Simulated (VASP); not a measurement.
# MgZrF6 (P1) in VASP: a series of runs, part 2 of 2

VASP 6.6.1. The steps go on from the part before.

## 4. Single point, PBEsol

Input file INCAR:

```
PREC = Accurate
ENCUT = 520
EDIFF = 1E-7
ISMEAR = -1
SIGMA = 0.1034
LREAL = Auto
LASPH = True
NELM = 60
ALGO = Normal
ISIF = 2
LWAVE = False
LCHARG = False
GGA = PS
NBANDS = 70
```

Input file KPOINTS:

```
Automatic mesh
0
Gamma
  2 2 1
  0.5 0.5 0
```

Input file POSCAR:

```
MgZrF6
1.0
    4.0404964702      0.0000000000     -4.0404964702
   -4.0404964702      0.0000000000     -4.0404964702
    0.0000000000      8.0809929404      0.0000000000
Mg Zr F
2 2 12
Direct
    0.5314241742      0.4931961987     -0.0164693870
   -0.0435114846      0.0093896877      0.5047587629
    0.4492480103      0.5224479258      0.4993640051
    0.0085736989     -0.0122507222     -0.0011909428
    0.2613312517      0.7674207917      0.0450401334
    0.7490872773      0.2613887941      0.5535988007
    0.7298288767      0.2533129301      0.0377874356
    0.2366183233      0.8193776494      0.4826910540
    0.4237934651      0.5513112105      0.7438754178
   -0.0633007607     -0.0185805137      0.2442298879
    0.5320448900      0.5897944764      0.2615542441
    0.0058301004     -0.0172660713      0.7372137365
    0.7793836780      0.7023300282     -0.0560813508
    0.1987786664      0.2793519332      0.4706771839
    0.2479220084      0.2102461928     -0.0476844867
    0.7172910610      0.7634787019      0.5166933112
```

Potentials or basis: VASP PAW PBE potentials, release 64 (Mg, Zr_sv, F).

The run is started by

```console
$ cat potpaw_PBE.64/Mg/POTCAR potpaw_PBE.64/Zr_sv/POTCAR potpaw_PBE.64/F/POTCAR > POTCAR
$ mpirun -np 1 vasp_std > vasp.out
```

OUTCAR:

```text
PREC = Accurate
   ENCUT = 520
   EDIFF = 1E-7
   ISMEAR = -1
   LREAL = Auto
   LASPH = True
   NELM = 60
   ISIF = 2
   GGA = PS

 ion  position               nearest neighbor table
   1  0.531  0.493  0.984-   7 1.83  13 1.88   9 2.06   5 2.25  15 2.30  11 2.31
   2  0.956  0.009  0.505-  12 1.91   6 1.91   8 1.94  16 1.96  14 2.09  10 2.11
   3  0.449  0.522  0.499-   9 1.99  14 2.01  11 2.02  16 2.06   8 2.09   6 2.31
   4  0.009  0.988  0.999-  15 1.90   5 1.95  10 2.03  12 2.11  13 2.14   7 2.22
   5  0.261  0.767  0.045-   4 1.95   1 2.25
   6  0.749  0.261  0.554-   2 1.91   3 2.31
   7  0.730  0.253  0.038-   1 1.83   4 2.22
   8  0.237  0.819  0.483-   2 1.94   3 2.09
   9  0.424  0.551  0.744-   3 1.99   1 2.06
  10  0.937  0.981  0.244-   4 2.03   2 2.11
  11  0.532  0.590  0.262-   3 2.02   1 2.31
  12  0.006  0.983  0.737-   2 1.91   4 2.11
  13  0.779  0.702  0.944-   1 1.88   4 2.14
  14  0.199  0.279  0.471-   3 2.01   2 2.09
  15  0.248  0.210  0.952-   4 1.90   1 2.30
  16  0.717  0.763  0.517-   2 1.96   3 2.06

  LATTYP: Found a simple tetragonal cell.
[... 264 lines left out ...]
     68       7.4602      0.00000

 k-point     2 :      -0.2500    0.2500    0.0000
  band No.  band energies     occupation
      1     -49.5157      2.00000
      2     -49.4955      2.00000
      3     -28.2949      2.00000
      4     -28.0853      2.00000
      5     -28.0453      2.00000
      6     -27.9625      2.00000
[... 60 lines left out ...]
     67       6.9723      0.00000
     68       7.4275      0.00000
 [bands above 68 left out]

------------------------ aborting loop because EDIFF is reached ----------------------------------------

  FORCE on cell =-STRESS in cart. coord.  units (eV):
  Direction    XX          YY          ZZ          XY          YZ          ZX
  --------------------------------------------------------------------------------------
  -------------------------------------------------------------------------------------
  Total       -8.7331465     -6.9699242     -4.2036183      1.3926564      0.1106462      0.0169984
  in kB      -53.0294525    -42.3228058    -25.5252303      8.4564944      0.6718665      0.1032178
  external PRESSURE =     -40.2924962 kB  Pullay stress =       0.0000000 kB

 VOLUME and BASIS-vectors are now :
 -----------------------------------------------------------------------------
  energy-cutoff  :      520.00
  volume of cell :      263.85
      direct lattice vectors                 reciprocal lattice vectors
     4.040496470  0.000000000 -4.040496470     0.123747169  0.000000000 -0.123747169
    -4.040496470  0.000000000 -4.040496470    -0.123747169  0.000000000 -0.123747169
     0.000000000  8.080992940  0.000000000     0.000000000  0.123747169  0.000000000

 POSITION                                       TOTAL-FORCE (eV/Angst)
 -----------------------------------------------------------------------------------
      0.15446      7.94790     -4.13997        -1.393654      0.179601      0.277149
      3.82675      4.07895     -3.90263        -0.067490     -0.514616      0.020120
     -0.29576      4.03536     -3.92613         0.367049     -0.536892     -1.733488
     -3.95636      8.07137     -4.02564        -1.091408     -0.479842      2.441892
     -2.04485      0.36397     -4.15667         0.638472     -0.404747      0.265545
      1.97054      4.47363     -4.08282        -2.326651     -0.660284      0.426365
[... 8 lines left out ...]
      0.15223      7.69565     -1.85123        -0.314158      0.382424     -1.899986
     -0.18662      4.17540     -5.98305         0.094768      0.210183      0.577787
 -----------------------------------------------------------------------------------
    total drift:                                0.014019     -0.002038     -0.001491

  FREE ENERGIE OF THE ION-ELECTRON SYSTEM (eV)
  ---------------------------------------------------
  free  energy   TOTEN  =      -101.9447243007 eV

  energy  without entropy=     -101.9447243006  energy(sigma->0) =     -101.94472430
```

OSZICAR:

```text
N       E                     dE             d eps       ncg     rms          rms(c)
DAV:   1     0.100313527726E+04    0.10031E+04   -0.61555E+04   280   0.152E+03
DAV:   2    -0.399551604184E+02   -0.10431E+04   -0.10181E+04   356   0.393E+02
DAV:   3    -0.111741052838E+03   -0.71786E+02   -0.71396E+02   360   0.107E+02
[... 12 lines left out ...]
DAV:  16    -0.101944723509E+03    0.29308E-05   -0.27332E-05   336   0.309E-02    0.122E-02
DAV:  17    -0.101944724039E+03   -0.53012E-06   -0.44236E-06   336   0.121E-02    0.577E-03
DAV:  18    -0.101944724086E+03   -0.46804E-07   -0.26795E-06   304   0.111E-02    0.246E-03
DAV:  19    -0.101944724237E+03   -0.15070E-06   -0.55670E-07   312   0.505E-03    0.134E-03
DAV:  20    -0.101944724301E+03   -0.64076E-07   -0.20409E-07   192   0.248E-03
   1 F= -.10194472E+03 E0= -.10194472E+03  d E =-.800076E-10
```

stdout:

```text
POSCAR found type information on POSCAR MgZrF
 POSCAR found :  3 types and      16 ions
 scaLAPACK will be used
 -----------------------------------------------------------------------------
|                                                                             |
|                                                                             |
|     You enforced a specific xc type in the INCAR file but a different       |
|     I HOPE YOU KNOW WHAT YOU ARE DOING!                                     |
|                                                                             |
 -----------------------------------------------------------------------------

 LDA part: xc-table for (Slater+PW92), standard interpolation
 POSCAR, INCAR and KPOINTS ok, starting setup
 FFT: planning ... GRIDC
 FFT: planning ... GRID_SOFT
 FFT: planning ... GRID
 WAVECAR not read
 entering main loop
```

It took 77 s on 1 thread of Intel Xeon Platinum 8259CL at 2.50GHz (Skylake/Cascade Lake), shared host; peak memory 0.31 GiB.

What came out:

```yaml
Free_energy: -101.9447 eV
Pressure: -4.0 GPa
Largest_force: 2.717 eV/Å
Band_gap_on_the_k_mesh: 5.93 eV
```

Forces on the atoms (eV/Å):
```
Mg  -1.394  0.180  0.277
Mg  -0.067 -0.515  0.020
Zr   0.367 -0.537 -1.733
Zr  -1.091 -0.480  2.442
F    0.638 -0.405  0.266
F   -2.327 -0.660  0.426
F    1.791 -0.550  0.163
F    1.643  0.014  0.636
F    0.242  0.589  0.174
F    0.163 -0.286 -0.303
F    0.486 -0.105  1.011
F   -0.009  1.798 -0.025
F   -0.292  0.423 -1.336
F    0.069 -0.060 -0.694
F   -0.314  0.382 -1.900
F    0.095  0.210  0.578
```

Levels at points of the mesh, in eV from the valence-band top:
```tsv
k point	band 53	band 54	band 55	band 56	band 57	band 58	band 59	band 60
(0.25, 0.25, 0.00)	-0.40	-0.12	-0.11	0.00	5.93	5.98	6.03	6.17
```

Caveat: the k points lie up to 0.78 Å⁻¹ apart; the atoms stand as in a frame of molecular dynamics; the PAW data sets were made with another functional, which shifts forces and pressure a little; a shifted mesh leaves out Γ, where band edges can lie. A k mesh can miss the band edges.

## 5. Summary

| cell | gap on the mesh (eV) | pressure (GPa) | largest force (eV/Å) |
| --- | --- | --- | --- |
| as given, atomic positions A | 6.01 | 0.8 | 3.87 |
| as given, atomic positions B | 5.92 | 1.0 | 4.29 |
| as given, atomic positions C | 5.93 | -4.0 | 2.72 |

Alike in all rows: task single point; level PBEsol; potentials or basis VASP PAW PBE potentials, release 64 (Mg, Zr_sv, F); no spin polarisation; k mesh 2 × 2 × 1, shifted; cutoff (eV) 520; smearing fermi-dirac 0.1034 eV.

Caveats: all runs use coarse meshes; the atoms stand as in a frame of molecular dynamics; the PAW data sets were made with another functional, which shifts forces and pressure a little; a shifted mesh leaves out Γ, where band edges can lie.

Total energies depend on the potentials used, so only differences within one code and one set of settings carry meaning.
